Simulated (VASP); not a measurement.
## HgBr2: the relaxed cell at several levels

Which functional gives the lattice of HgBr2 as experiment finds it, and is a dearer one worth its cost? The levels: PBEsol, LDA, PBE and r2SCAN. LASPH is on for some levels and off for others; the table marks which. The start is a cell from a database of measured crystal structures.

Method: PBEsol; plane waves and PAW (Hg, Br), in the first sound run; inputs show where later runs differ, in VASP 6.6.1.

### Step 1. Set-up

Before any relaxation, the start is as follows. Symmetry: Cmc2_1, No. 36, orthorhombic system. The conventional cell has a = 4.628 Å, b = 6.802 Å, c = 12.476 Å, α = 90.00°, β = 90.00°, γ = 90.00°. Nearest to Hg lie 2 Br at 2.44 Å. Nearest to Br lie 1 Hg at 2.44 Å. Nearest to Br lie 1 Hg at 2.44 Å. Farther neighbours and most contacts between anions are not listed.

### Step 2. Relaxation with PBEsol

The start need not lie at this functional's minimum. ISIF = 3 frees volume, shape and positions, and EDIFFG sets the threshold on forces and stress at which the search stops. PBEsol restores the gradient expansion of exchange and is tuned for the cells of solids.

File INCAR:

```
SYSTEM = HgBr2
PREC = Accurate
ENCUT = 520
EDIFF = 1E-06
NELM = 100
ISMEAR = -1
SIGMA = 0.05
LREAL = .FALSE.
ALGO = Normal
GGA = PS
NBANDS = 32
LORBIT = 11
LWAVE = .FALSE.
LCHARG = .FALSE.
KPAR = 2
IBRION = 2
NSW = 60
ISIF = 3
EDIFFG = -0.01
```

File POSCAR:

```
HgBr2
1.0
    2.3140000000     -3.4010000000      0.0000000000
    2.3140000000      3.4010000000      0.0000000000
    0.0000000000      0.0000000000     12.4760000000
Hg Br
2 4
Direct
    0.8313000000      0.1687000000      0.4959000000
    0.1687000000      0.8313000000      0.9959000000
    0.0994000000      0.9006000000      0.3654000000
    0.9006000000      0.0994000000      0.8654000000
    0.4363000000      0.5637000000      0.1267000000
    0.5637000000      0.4363000000      0.6267000000
```

File KPOINTS:

```
Automatic mesh
0
Gamma
6 6 2
0 0 0
```

PAW data sets: Hg and Br (PBE family, release 64).

Launch:

```sh
mpirun -np 2 vasp_std
```

The program printed:

```text
[banner, memory and clock lines left out]
running    2 mpi-ranks, on    1 nodes
 distrk:  each k-point on    1 cores,    2 groups
 distr:  one band on    1 cores,    1 groups

 POSCAR found type information on POSCAR HgBr
 POSCAR found :  2 types and       6 ions
|                                                                             |
|               ----> ADVICE to this user running VASP <----                  |
|                                                                             |
|     You enforced a specific xc type in the INCAR file but a different       |
|     [... a line on the potential file left out ...]
|     I HOPE YOU KNOW WHAT YOU ARE DOING!                                     |
|                                                                             |

 LDA part: xc-table for (Slater+PW92), standard interpolation
 POSCAR, INCAR and KPOINTS ok, starting setup
 FFT: planning ... GRIDC
 FFT: planning ... GRID_SOFT
 FFT: planning ... GRID
 WAVECAR not read
 entering main loop
       N       E                     dE             d eps       ncg     rms          rms(c)
DAV:   1     0.382165106074E+03    0.38217E+03   -0.23091E+04  1664   0.141E+03
DAV:   2     0.157100835834E+02   -0.36646E+03   -0.35627E+03  2024   0.308E+02
DAV:   3    -0.119773268714E+02   -0.27687E+02   -0.27552E+02  2008   0.839E+01
DAV:   4    -0.122960746338E+02   -0.31875E+00   -0.31854E+00  1784   0.989E+00
DAV:   5    -0.122996155890E+02   -0.35410E-02   -0.35403E-02  1992   0.100E+00    0.132E+01
DAV:   6    -0.111823456467E+02    0.11173E+01   -0.21885E+00  1864   0.176E+01    0.106E+01
DAV:   7    -0.111255802564E+02    0.56765E-01   -0.12061E+00  1880   0.611E+00    0.404E+00
DAV:   8    -0.111113611451E+02    0.14219E-01   -0.26089E-01  1728   0.480E+00    0.813E-01
DAV:   9    -0.111081767953E+02    0.31843E-02   -0.25600E-02  1776   0.171E+00    0.290E-01
DAV:  10    -0.111082456828E+02   -0.68888E-04   -0.24678E-03  1944   0.327E-01    0.115E-01
DAV:  11    -0.111082819185E+02   -0.36236E-04   -0.23826E-04  2000   0.115E-01    0.507E-02
DAV:  12    -0.111083039989E+02   -0.22080E-04   -0.62697E-05  1896   0.460E-02    0.220E-02
DAV:  13    -0.111083012327E+02    0.27662E-05   -0.16476E-05  1840   0.361E-02    0.598E-03
DAV:  14    -0.111083020147E+02   -0.78204E-06   -0.27915E-06  1776   0.876E-03
   1 F= -.11108302E+02 E0= -.11108302E+02  d E =-.111083E+02
 curvature:   0.00 expect dE= 0.000E+00 dE for cont linesearch  0.000E+00
 trial: gam= 0.00000 g(F)=  0.149E-01 g(S)=  0.331E-01 ort = 0.000E+00 (trialstep = 0.100E+01)
 search vector abs. value=  0.479E-01
 bond charge predicted
       N       E                     dE             d eps       ncg     rms          rms(c)
DAV:   1    -0.113176590362E+02   -0.20936E+00   -0.69163E+00  1664   0.182E+01    0.347E+00
DAV:   2    -0.111526338463E+02    0.16503E+00   -0.48173E-01  1672   0.583E+00    0.154E+00
DAV:   3    -0.111273880906E+02    0.25246E-01   -0.44781E-02  1784   0.131E+00    0.131E+00
DAV:   4    -0.111184224991E+02    0.89656E-02   -0.13832E-02  1728   0.613E-01    0.242E-01
DAV:   5    -0.111179085423E+02    0.51396E-03   -0.23086E-03  1816   0.383E-01    0.138E-01
DAV:   6    -0.111179541621E+02   -0.45620E-04   -0.30477E-04  1808   0.103E-01    0.874E-02
DAV:   7    -0.111179410955E+02    0.13067E-04   -0.70015E-05  1800   0.724E-02    0.329E-02
DAV:   8    -0.111179424543E+02   -0.13588E-05   -0.15472E-05  1904   0.272E-02    0.101E-02
DAV:   9    -0.111179430603E+02   -0.60600E-06   -0.19891E-06  1312   0.912E-03
   2 F= -.11117943E+02 E0= -.11117943E+02  d E =-.964105E-02
[... from here on, the cycles between the ionic steps are left out ...]
   3 F= -.11122973E+02 E0= -.11122973E+02  d E =-.146713E-01
   4 F= -.11125641E+02 E0= -.11125641E+02  d E =-.266797E-02
   5 F= -.11132362E+02 E0= -.11132362E+02  d E =-.938842E-02
   6 F= -.11139479E+02 E0= -.11139479E+02  d E =-.165054E-01
   7 F= -.11139792E+02 E0= -.11139792E+02  d E =-.168184E-01
   8 F= -.11138927E+02 E0= -.11138927E+02  d E =0.864389E-03
   9 F= -.11140650E+02 E0= -.11140650E+02  d E =-.858152E-03
  10 F= -.11142594E+02 E0= -.11142594E+02  d E =-.194448E-02
  11 F= -.11143519E+02 E0= -.11143519E+02  d E =-.286929E-02
  12 F= -.11144010E+02 E0= -.11144010E+02  d E =-.491114E-03
  13 F= -.11144116E+02 E0= -.11144116E+02  d E =-.597080E-03
  14 F= -.11144870E+02 E0= -.11144870E+02  d E =-.753518E-03
  15 F= -.11146326E+02 E0= -.11146326E+02  d E =-.220960E-02
  16 F= -.11145798E+02 E0= -.11145798E+02  d E =-.168204E-02
  17 F= -.11146661E+02 E0= -.11146661E+02  d E =-.254432E-02
  18 F= -.11146721E+02 E0= -.11146721E+02  d E =-.605285E-04
  19 F= -.11146924E+02 E0= -.11146924E+02  d E =-.263412E-03
 curvature:  -4.49 expect dE=-0.494E-03 dE for cont linesearch -0.342E-06
 trial: gam= 0.14718 g(F)=  0.186E-04 g(S)=  0.915E-04 ort =-0.191E-04 (trialstep = 0.168E+01)
 search vector abs. value=  0.208E-03
 bond charge predicted
       N       E                     dE             d eps       ncg     rms          rms(c)
DAV:   1    -0.111475093243E+02   -0.58502E-03   -0.74291E-02  1664   0.140E+00    0.120E-01
DAV:   2    -0.111471989118E+02    0.31041E-03   -0.13654E-03  1840   0.215E-01    0.666E-02
DAV:   3    -0.111470754838E+02    0.12343E-03   -0.16398E-04  1792   0.784E-02    0.270E-02
DAV:   4    -0.111470627019E+02    0.12782E-04   -0.21625E-05  1840   0.278E-02    0.141E-02
DAV:   5    -0.111470615251E+02    0.11768E-05   -0.16785E-06  1064   0.877E-03    0.502E-03
DAV:   6    -0.111470616559E+02   -0.13085E-06   -0.60385E-07   856   0.462E-03
  20 F= -.11147062E+02 E0= -.11147062E+02  d E =-.137703E-03
 trial-energy change:   -0.000138  1 .order   -0.000137   -0.000180   -0.000094
 step:   3.5164(harm=  3.5164)  dis= 0.00296  next Energy=   -11.147113 (dE=-0.189E-03)
 reached required accuracy - stopping structural energy minimisation
```

Elapsed: 14 min, on 2 MPI ranks of AMD EPYC 7R43, shared host; peak memory 0.76 GiB; 27 min of CPU time.

Lines that name or quote the potential files are left out of all logs, and their timing lines are given in words.

OUTCAR, selected parts (step 2):

```text
ion  position               nearest neighbor table
   1  0.831  0.169  0.496-   6 2.44   3 2.44   3 3.24   3 3.24   6 3.24   6 3.24
   2  0.169  0.831  0.996-   5 2.44   4 2.44   4 3.24   4 3.24   5 3.24   5 3.24
   3  0.099  0.901  0.365-   1 2.44   1 3.24   1 3.24
   4  0.901  0.099  0.865-   2 2.44   2 3.24   2 3.24
   5  0.436  0.564  0.127-   2 2.44   2 3.24   2 3.24
   6  0.564  0.436  0.627-   1 2.44   1 3.24   1 3.24

  LATTYP: Found a base centered orthorhombic cell.
 ALAT       =     4.6280000000
 B/A-ratio  =     1.4697493518
 C/A-ratio  =     2.6957649092

 Subroutine GETGRP returns: Found  4 space group operations
 (whereof  2 operations were pure point group operations)

The static configuration has the point symmetry C_1h.
 The point group associated with its full space group is C_2v.

 Found     26 irreducible k-points:

   k-points           NKPTS =     26   k-points in BZ     NKDIM =     26   number of bands    NBANDS=     32

   dimension x,y,z NGX =    32 NGY =   32 NGZ =   96
   dimension x,y,z NGXF=    64 NGYF=   64 NGZF=  192

   ENCUT  =  520.0 eV  38.22 Ry    6.18 a.u.   7.65  7.65 23.20*2*pi/ulx,y,z

   NELECT =      52.0000    total number of electrons

 k-points in reciprocal lattice and weights: Automatic mesh
   0.00000000  0.00000000  0.00000000       0.014
   0.16666667  0.00000000  0.00000000       0.056
   0.33333333  0.00000000  0.00000000       0.056
   0.50000000  0.00000000  0.00000000       0.028
   0.16666667  0.16666667  0.00000000       0.028
   0.33333333  0.16666667  0.00000000       0.056
   0.50000000  0.16666667  0.00000000       0.056
  -0.33333333  0.16666667  0.00000000       0.056
  -0.16666667  0.16666667  0.00000000       0.028
[...]
-0.33333333  0.33333333  0.50000000       0.028
   0.50000000  0.50000000  0.50000000       0.014

 average (electrostatic) potential at core
       1 -42.2908       2 -42.2908       3 -65.0221       4 -65.0221       5 -65.0163
       6 -65.0163

 E-fermi :   0.4924

 k-point     1 :       0.0000    0.0000    0.0000
  band No.  band energies     occupation
    ...
     22      -1.0302      2.00000
     23      -1.0097      2.00000
     24      -0.9036      2.00000
     25      -0.6878      2.00000
     26      -0.6607      2.00000
     27       1.4802      0.00000
     28       2.5647      0.00000
     29       4.2017      0.00000
     30       4.2088      0.00000
     31       5.9148      0.00000
    ...

 k-point     2 :       0.1667    0.0000    0.0000
  band No.  band energies     occupation
    ...
     22      -1.2718      2.00000
     23      -1.2662      2.00000
     24      -0.9769      2.00000
     25      -0.8128      2.00000
     26      -0.6681      2.00000
     27       2.0044      0.00000
     28       2.5988      0.00000
     29       4.8245      0.00000
     30       4.8636      0.00000
     31       5.6468      0.00000
    ...

 k-point     3 :       0.3333    0.0000    0.0000
  band No.  band energies     occupation
    ...
     22      -1.3791      2.00000
     23      -1.3198      2.00000
     24      -0.9885      2.00000
     25      -0.8221      2.00000
     26      -0.6659      2.00000
     27       2.2450      0.00000
     28       2.5294      0.00000
     29       4.7036      0.00000
     30       5.0665      0.00000
     31       6.2726      0.00000
    ...

  Total        0.0287886      0.0462355     -0.0433254      0.0000000      0.0000000      0.0000000
  in kB        0.2380543      0.3823235     -0.3582594      0.0000000      0.0000000      0.0000000
  external PRESSURE =       0.0873728 kB  Pullay stress =       0.0000000 kB

  energy-cutoff  :      520.00
  volume of cell :      193.76
      direct lattice vectors                 reciprocal lattice vectors
     2.243496955 -3.396786590  0.000000000     0.222866360 -0.147197943  0.000000000
     2.243496955  3.396786590  0.000000000     0.222866360  0.147197943  0.000000000
     0.000000000  0.000000000 12.712520321     0.000000000  0.000000000  0.078662608

 POSITION                                       TOTAL-FORCE (eV/Angst)
 -----------------------------------------------------------------------------------
      2.24350     -2.28128      6.30325         0.000000     -0.003618      0.005065
      2.24350      2.28128     12.65951         0.000000      0.003618      0.005065
      2.24350      2.57745      4.70358         0.000000     -0.001826     -0.006030
      2.24350     -2.57745     11.05984         0.000000      0.001826     -0.006030
      2.24350      0.35156      1.55314         0.000000      0.006787      0.000965
      2.24350     -0.35156      7.90940         0.000000     -0.006787      0.000965
 -----------------------------------------------------------------------------------
    total drift:                               -0.000000     -0.000000     -0.000310

  FREE ENERGIE OF THE ION-ELECTRON SYSTEM (eV)
  ---------------------------------------------------
  free  energy   TOTEN  =       -11.1470616559 eV

  energy  without entropy=      -11.1470616558  energy(sigma->0) =      -11.14706166

 reached required accuracy - stopping structural energy minimisation

 total charge
# of ion       s       p       d       tot
------------------------------------------
    1        0.676   0.305   9.416  10.397
    2        0.676   0.305   9.416  10.397
    3        1.614   3.169   0.019   4.802
    4        1.614   3.169   0.019   4.802
    5        1.613   3.169   0.019   4.802
    6        1.613   3.169   0.019   4.802
--------------------------------------------------
tot          7.805  13.287  18.909  40.001

[... 3 further parts left out ...]
```

The gap is read on the k-mesh alone, so it is an upper bound where the band edges lie off the mesh. The PAW data sets were made with PBE, which is usual practice but a small mismatch for other functionals. The run keeps the 4 symmetry operations of its start, so it cannot find a distortion of lower symmetry.

Step by step:

```
step  energy less that of the first step (eV)  largest force (eV/Å)  pressure (GPa)  volume (Å³)
   1                                   0.0000                0.2843            0.76       196.37
   2                                  -0.0096                0.1518           -0.68       200.80
   3                                  -0.0147                0.0866           -0.17       199.13
   4                                  -0.0173                0.0830           -0.16       198.45
   5                                  -0.0241                0.0710           -0.10       196.42
   6                                  -0.0312                0.0547            0.07       192.34
   7                                  -0.0315                0.0553            0.14       191.13
   8                                  -0.0306                0.1043           -0.37       191.99
   9                                  -0.0323                0.0323           -0.06       191.48
  10                                  -0.0343                0.0300           -0.01       191.03
  11                                  -0.0352                0.0288            0.10       190.43
  12                                  -0.0357                0.0667           -0.14       191.70
  13                                  -0.0358                0.0485           -0.07       191.33
  14                                  -0.0366                0.0403           -0.05       191.58
  15                                  -0.0380                0.0224            0.03       192.32
  16                                  -0.0375                0.0506            0.19       193.80
  17                                  -0.0384                0.0247            0.09       192.96
  18                                  -0.0384                0.0376           -0.10       194.39
  19                                  -0.0386                0.0111           -0.02       193.72
  20                                  -0.0388                0.0069            0.01       193.76
```

```
conventional cell, symmetrised  before   after  change
                         a (Å)   4.628   4.487  -3.0 %
                         b (Å)   6.802   6.794  -0.1 %
                         c (Å)  12.476  12.713  +1.9 %
              volume (Å³/atom)   32.73   32.29  -1.3 %
```

The atoms that moved most (Å, as changes of fractional coordinates times the final cell):

```
atom     dx      dy      dz  length
 Br4  0.000   0.144   0.058   0.155
 Br3  0.000  -0.144   0.058   0.155
 Br6  0.000   0.081  -0.058   0.100
 Br5  0.000  -0.081  -0.058   0.100
 Hg1  0.000  -0.031  -0.001   0.031
 Hg2  0.000   0.031  -0.001   0.031
```

The relaxed structure:

```cif
data_structure
_symmetry_space_group_name_H-M 'P 1'
_symmetry_Int_Tables_number 1
_cell_length_a 4.0708
_cell_length_b 4.0708
_cell_length_c 12.7125
_cell_angle_alpha 90.000
_cell_angle_beta 90.000
_cell_angle_gamma 113.112
_cell_volume 193.76
loop_
_atom_site_label
_atom_site_type_symbol
_atom_site_fract_x
_atom_site_fract_y
_atom_site_fract_z
_atom_site_occupancy
Hg1 Hg 0.83580 0.16420 0.49583 1
Hg2 Hg 0.16420 0.83580 0.99583 1
Br3 Br 0.12060 0.87940 0.37000 1
Br4 Br 0.87940 0.12060 0.87000 1
Br5 Br 0.44825 0.55175 0.12217 1
Br6 Br 0.55175 0.44825 0.62217 1
```

This step gave:

| Item | Value |
| --- | --- |
| electrons | 52 |
| bands | 32 |
| irreducible k-points | 26 |
| symmetry operations | 4 |
| free energy (TOTEN) | -11.15 eV |
| Fermi energy | 0.4924 eV |
| pressure | 0.008737 GPa |
| metallic | no |
| valence top at k | 0, 0, 0.5 |
| conduction bottom at k | 0, 0, 0 |
| least direct gap at k | 0, 0, 0 |
| SCF cycles over all ionic steps | 154 |
| gap on the k-mesh | 2.111 eV |
| least direct gap on the k-mesh | 2.141 eV |

It ends with a largest force of 0.007 eV/Å and a pressure of 0.01 GPa. The volume lies -1.3 % from that of the database's start, which holds the thermal and zero-point expansion of its experiment. The conventional cell has a = 4.487, b = 6.794 and c = 12.713 Å.

(Part 1 of 3 ends here.)

[Lines on the potential files, build, host, timing and source positions are cut from VASP's logs without a mark.]

[Logs are printed without paths, hosts, clocks, repeated set-up lines and the standing remarks that a program may print on its own settings, such as how far it seeks lower states.]

[Hosts, paths, dates, database ids (printed as entryN), source tags and the programs' standing remarks are cut or masked in the printed files.]

[A measured line is paired with the nearest computed mode of its activity, which favours agreement.]

[In band tables of VASP the shares of atoms and orbitals are scaled to a sum of 1 inside the atoms' spheres.]
